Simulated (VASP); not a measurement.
# HgPt (P4/mmm) in VASP: a series of runs, part 2 of 2

VASP 6.6.1. Earlier steps stand in the parts before.

## (4) Single point, PBEsol (15.61 Å³/atom)

This run uses another cell than the first one, of 15.61 Å³/atom.

The input, INCAR:

```
SYSTEM = HgPt
PREC     = Accurate       ! precision mode
ENCUT    = 520            ! plane-wave cutoff, eV
EDIFF    = 1E-6           ! SCF threshold, eV
ISMEAR   = 0              ! smearing method
SIGMA    = 0.1            ! smearing width, eV
LREAL    = .False.        ! projectors in reciprocal space
LASPH    = .True.         ! aspherical terms in the spheres
NELM     = 80             ! most SCF steps
ALGO     = Fast           ! electronic algorithm
ISIF     = 2              ! what is computed and relaxed
LWAVE    = .False.        ! write WAVECAR
LCHARG   = .True.         ! write CHGCAR
GGA      = PS             ! functional
LELF     = .True.         ! ELF
LVHAR    = .True.       
NBANDS   = 18             ! bands
```

The input, KPOINTS:

```
regular mesh
0
Gamma
  14 14 12
  0 0 0
```

The input, POSCAR:

```
HgPt
1.0
    2.8812573004      0.0000000000      0.0000000000
    0.0000000000      2.8812573004      0.0000000000
    0.0000000000      0.0000000000      3.7616531252
Hg Pt
1 1
Direct
    0.0000000000      0.0000000000      0.0000000000
    0.5000000000      0.5000000000      0.5000000000
```

Potentials or basis: VASP PAW PBE potentials, release 64 (Hg, Pt).

Started as:

```bash
$ cat potpaw_PBE.64/Hg/POTCAR potpaw_PBE.64/Pt/POTCAR > POTCAR
$ mpirun -np 1 vasp_std > vasp.out
```

OUTCAR:

```text
SYSTEM = HgPt
   PREC = Accurate
   ENCUT = 520
   EDIFF = 1E-6
   ISMEAR = 0
   LREAL = .False.
   LASPH = .True.
   NELM = 80
   ISIF = 2
   GGA = PS

 ion  position               nearest neighbor table
   1  0.000  0.000  0.000-   2 2.77   2 2.77   2 2.77   2 2.77   2 2.77   2 2.77   2 2.77   2 2.77

   2  0.500  0.500  0.500-   1 2.77   1 2.77   1 2.77   1 2.77   1 2.77   1 2.77   1 2.77   1 2.77

  LATTYP: Found a simple tetragonal cell.
 ALAT       =     2.8812573004
 C/A-ratio  =     1.3055595988

  Lattice vectors:

 A1 = (   2.8812573004,   0.0000000000,   0.0000000000)
 A2 = (   0.0000000000,   2.8812573004,   0.0000000000)
 A3 = (   0.0000000000,   0.0000000000,   3.7616531252)

Analysis of symmetry for initial positions (statically):
=====================================================================
 Subroutine PRICEL returns:
 Original cell was already a primitive cell.

 Routine SETGRP: Setting up the symmetry group for a
 simple tetragonal supercell.

 Subroutine GETGRP returns: Found 16 space group operations
 (whereof 16 operations were pure point group operations)
 out of a pool of 16 trial point group operations.

The static configuration has the point symmetry D_4h.

Analysis of symmetry for dynamics (positions and initial velocities):
=====================================================================
[... 157 lines left out ...]

  energy without entropy =       -7.31236104  energy(sigma->0) =       -7.31348333

 E-fermi :   8.5037     XC(G=0): -13.4075

 val. band max:        8.4551984367   @ k =   0.5000   0.2857   0.1667
 cond. band min:       8.5314363308   @ k =   0.2857   0.1429   0.4167
 fundamental gap:      0.0762378942
 Fermi energy:         8.5036730478

 k-point     1 :       0.0000    0.0000    0.0000
  band No.  band energies     occupation
      1      -3.1036      2.00000
      2      -0.9882      2.00000
      3      -0.8204      2.00000
      4       1.0450      2.00000
      5       1.0450      2.00000
      6       1.8648      2.00000
[... 481 lines left out ...]
      5       0.5778      2.00000
      6       2.0894      2.00000
[... 10 lines left out ...]
     17      22.5091      0.00000
     18      22.8500      0.00000

 [... further k-points ...]
[... 5 lines left out ...]
  --------------------------------------------------------------------------------------
  -------------------------------------------------------------------------------------
  Total        4.6081407      4.6081407      4.6972323      0.0000000     -0.0000000      0.0000000
  in kB      236.4250451    236.4250451    240.9959729      0.0000000     -0.0000000      0.0000000
  external PRESSURE =     237.9486877 kB  Pullay stress =       0.0000000 kB

 VOLUME and BASIS-vectors are now :
 -----------------------------------------------------------------------------
  energy-cutoff  :      520.00
  volume of cell :       31.23
      direct lattice vectors                 reciprocal lattice vectors
     2.881257300  0.000000000  0.000000000     0.347070704  0.000000000  0.000000000
     0.000000000  2.881257300  0.000000000     0.000000000  0.347070704  0.000000000
     0.000000000  0.000000000  3.761653125     0.000000000  0.000000000  0.265840567

 POSITION                                       TOTAL-FORCE (eV/Angst)
 -----------------------------------------------------------------------------------
      0.00000      0.00000      0.00000         0.000000      0.000000      0.000000
      1.44063      1.44063      1.88083         0.000000      0.000000      0.000000
 -----------------------------------------------------------------------------------
    total drift:                                0.000000      0.000000     -0.000000

  FREE ENERGIE OF THE ION-ELECTRON SYSTEM (eV)
  ---------------------------------------------------
  free  energy   TOTEN  =        -7.3146056112 eV

  energy  without entropy=       -7.3123610434  energy(sigma->0) =       -7.31348333
```

OSZICAR:

```text
N       E                     dE             d eps       ncg     rms          rms(c)
DAV:   1     0.149110567592E+03    0.14911E+03   -0.12050E+04  9432   0.123E+03
DAV:   2    -0.458725279325E+01   -0.15370E+03   -0.14622E+03  9468   0.300E+02
DAV:   3    -0.770473344539E+01   -0.31175E+01   -0.31048E+01 10550   0.468E+01
DAV:   4    -0.771666861828E+01   -0.11935E-01   -0.11933E-01 10024   0.267E+00
DAV:   5    -0.771677195239E+01   -0.10333E-03   -0.10333E-03 10070   0.278E-01    0.179E+01
RMM:   6    -0.738327178062E+01    0.33350E+00   -0.40848E-01  9189   0.527E+00    0.117E+01
RMM:   7    -0.732270309891E+01    0.60569E-01   -0.16348E-01  9361   0.290E+00    0.195E+00
RMM:   8    -0.731533926994E+01    0.73638E-02   -0.16852E-02  9614   0.107E+00    0.592E-01
RMM:   9    -0.731462402618E+01    0.71524E-03   -0.13208E-03  9971   0.347E-01    0.976E-02
RMM:  10    -0.731460681987E+01    0.17206E-04   -0.12366E-04 10057   0.842E-02    0.280E-02
RMM:  11    -0.731460533289E+01    0.14870E-05   -0.24465E-05 10044   0.383E-02    0.118E-02
RMM:  12    -0.731460561116E+01   -0.27826E-06   -0.48757E-06  8878   0.187E-02
   1 F= -.73146056E+01 E0= -.73134833E+01  d E =-.224457E-02
```

stdout:

```text
POSCAR found type information on POSCAR HgPt
 POSCAR found :  2 types and       2 ions
 scaLAPACK will be used
 -----------------------------------------------------------------------------
|                                                                             |
|                                                                             |
|     You enforced a specific xc type in the INCAR file but a different       |
|     I HOPE YOU KNOW WHAT YOU ARE DOING!                                     |
|                                                                             |
 -----------------------------------------------------------------------------

 LDA part: xc-table for (Slater+PW92), standard interpolation
 POSCAR, INCAR and KPOINTS ok, starting setup
 FFT: planning ... GRIDC
 FFT: planning ... GRID_SOFT
 FFT: planning ... GRID
 WAVECAR not read
 entering main loop
```

Run time: 93 s. Hardware: 1 thread of Intel Xeon 8259CL, shared host; peak memory 0.26 GiB.

Results:

* Free energy: -7.3146 eV
* Pressure: 23.8 GPa
* Band gap on the k mesh: zero (bands 11 and 12 overlap by 4.08 eV)

Stress tensor (GPa, compression positive):
```
23.64  0.00  0.00
 0.00 23.64  0.00
 0.00  0.00 24.10
```

Levels at points of the mesh, in eV from the Fermi level:
```csv
k point,band 9,band 10,band 11,band 12,band 13,band 14
"(0.00, 0.00, 0.00)",-1.23,-1.23,-0.94,1.17,7.31,8.74
"(0.50, 0.00, 0.00)",-3.53,-2.71,-1.93,0.98,9.04,10.28
"(0.50, 0.50, 0.00)",-1.52,-0.44,-0.44,0.06,4.73,6.00
"(0.00, 0.00, 0.50)",-2.78,-2.51,-2.51,-1.15,14.43,14.43
"(0.50, 0.00, 0.50)",-1.68,-1.65,-1.24,-1.12,3.07,3.60
"(0.50, 0.50, 0.50)",-1.94,0.07,2.05,5.70,6.23,6.23
```

Caveat: the cell stands under pressure; the PAW data sets were made with another functional, which shifts forces and pressure a little; spin-orbit coupling is left out, which moves the levels of the heavy elements.

## (5) Single point, PBEsol (16.13 Å³/atom)

This run uses another cell than the first one, of 16.13 Å³/atom.

The input, INCAR:

```
  ALGO = Fast
  EDIFF = 1E-7
  ENCUT = 520
  GGA = PS
  ISIF = 2
  ISMEAR = 0
  LASPH = True
  LCHARG = False
  LREAL = False
  LWAVE = False
  NBANDS = 18
  NELM = 100
  PREC = Accurate
  SIGMA = 0.1
```

The input, KPOINTS:

```
k-points
0
Gamma
  14 14 12
```

The input, POSCAR:

```
HgPt
1.0
    2.9142511955      0.0000000000      0.0000000000
    0.0000000000      2.9142511955      0.0000000000
    0.0000000000      0.0000000000      3.7981781079
Hg Pt
1 1
Direct
    0.0000000000      0.0000000000      0.0000000000
    0.5000000000      0.5000000000      0.5000000000
```

Started as:

```bash
$ cat potpaw_PBE.64/Hg/POTCAR potpaw_PBE.64/Pt/POTCAR > POTCAR
$ mpirun -np 1 vasp_std > vasp.out
```

Run time: 1.8 min. Hardware: 1 thread of Intel Xeon 8259CL, shared host; peak memory 0.27 GiB.

Results (log left out):

```yaml
Free_energy: -7.4385 eV
Pressure: 14.7 GPa
Band_gap_on_the_k_mesh: zero (bands 11 and 12 overlap by 3.99 eV)
```

Stress tensor (GPa, compression positive):
```
14.60  0.00  0.00
 0.00 14.60  0.00
 0.00  0.00 15.02
```

Levels at points of the mesh, in eV from the Fermi level:
```
           k point  band 7  band 8  band 9  band 10  band 11  band 12  band 13  band 14  band 15  band 16
(0.00, 0.00, 0.00)   -4.24   -3.20   -1.20    -1.20    -0.91     1.27     7.01     8.64     8.64    14.60
(0.50, 0.00, 0.00)   -4.39   -4.20   -3.51    -2.57    -1.83     0.93     8.89    10.07    10.46    11.14
(0.50, 0.50, 0.00)   -1.57   -1.57   -1.49    -0.32    -0.32     0.04     4.46     5.73     9.44    10.22
(0.00, 0.00, 0.50)   -6.44   -4.80   -2.62    -2.38    -2.38    -1.10    14.12    14.12    14.51    14.70
(0.50, 0.00, 0.50)   -3.81   -2.21   -1.63    -1.49    -1.20    -1.09     2.89     3.41    13.47    13.76
(0.50, 0.50, 0.50)   -4.82   -4.82   -1.83     0.05     1.92     5.49     6.12     6.12     6.20     6.20
```

Caveat: the cell stands under pressure; the PAW data sets were made with another functional, which shifts forces and pressure a little; spin-orbit coupling is left out, which moves the levels of the heavy elements.

## (6) Single point, PBEsol (16.64 Å³/atom)

This run uses another cell than the first one, of 16.64 Å³/atom.

The input, INCAR:

```
PREC = Accurate
ENCUT = 520
EDIFF = 1E-7
ISMEAR = 0
SIGMA = 0.1
LREAL = F
LASPH = T
NELM = 60
ALGO = Fast
ISIF = 2
LWAVE = F
LCHARG = F
GGA = PS
NBANDS = 18
```

The input, KPOINTS:

```
regular mesh
0
Gamma
  14 14 12
```

The input, POSCAR:

```
HgPt
1.0
    2.9470311397      0.0000000000      0.0000000000
    0.0000000000      2.9470311397      0.0000000000
    0.0000000000      0.0000000000      3.8326902671
Hg Pt
1 1
Direct
    0.0000000000      0.0000000000      0.0000000000
    0.5000000000      0.5000000000      0.5000000000
```

Potentials or basis: VASP PAW PBE potentials, release 64 (Hg, Pt).

Started as:

```bash
$ cat potpaw_PBE.64/Hg/POTCAR potpaw_PBE.64/Pt/POTCAR > POTCAR
$ mpirun -np 1 vasp_std > vasp.out
```

Wall time 1.8 min (1 thread of Intel Xeon 8259CL, shared host); peak memory 0.28 GiB.

The run converged. Its results:

```yaml
Free_energy: -7.5093 eV
Pressure: 7.3 GPa
Band_gap_on_the_k_mesh: zero (bands 11 and 12 overlap by 3.91 eV)
```

Stress tensor (GPa, compression positive):
```
7.15 0.00 0.00
0.00 7.15 0.00
0.00 0.00 7.55
```

Levels at points of the mesh, in eV from the Fermi level:
```tsv
k point	band 9	band 10	band 11	band 12	band 13	band 14
(0.00, 0.00, 0.00)	-1.17	-1.17	-0.88	1.37	6.74	8.54
(0.50, 0.00, 0.00)	-3.49	-2.44	-1.74	0.87	8.74	9.87
(0.50, 0.50, 0.00)	-1.46	-0.22	-0.22	0.02	4.22	5.47
(0.00, 0.00, 0.50)	-2.47	-2.27	-2.27	-1.05	13.83	13.83
(0.50, 0.00, 0.50)	-1.57	-1.34	-1.17	-1.06	2.73	3.24
(0.50, 0.50, 0.50)	-1.73	0.03	1.79	5.28	6.01	6.01
```

Caveat: the cell stands under pressure; the PAW data sets were made with another functional, which shifts forces and pressure a little; spin-orbit coupling is left out, which moves the levels of the heavy elements.

## (7) Overview

| cell | further INCAR settings | gap on the mesh (eV) | pressure (GPa) |
| --- | --- | --- | --- |
| a = 3.066, b = 3.066, c = 3.802 Å, 2 atoms | ALGO = Fast; EDIFF = 1e-06; NBANDS = 18 | none | -5.5 |
| a = 2.848, b = 2.848, c = 3.724 Å, 2 atoms | ALGO = Fast; EDIFF = 1e-07; NBANDS = 18 | none | 34.9 |
| a = 2.881, b = 2.881, c = 3.762 Å, 2 atoms | ALGO = Fast; EDIFF = 1e-06; NBANDS = 18 | none | 23.8 |
| a = 2.914, b = 2.914, c = 3.798 Å, 2 atoms | ALGO = Fast; EDIFF = 1e-07; NBANDS = 18 | none | 14.7 |
| a = 2.947, b = 2.947, c = 3.833 Å, 2 atoms | ALGO = Fast; EDIFF = 1e-07; NBANDS = 18 | none | 7.3 |

Alike in all rows: task single point; level PBEsol; potentials or basis VASP PAW PBE potentials, release 64 (Hg, Pt); no spin polarisation; k mesh 14 × 14 × 12; cutoff (eV) 520; smearing gaussian 0.1 eV.

Caveats: the PAW data sets were made with another functional, which shifts forces and pressure a little; spin-orbit coupling is left out, which moves the levels of the heavy elements; the cell stands under pressure (at least some runs); the cell stands under tension (at least some runs).

Total energies depend on the potentials used, so only differences within one code and one set of settings carry meaning.
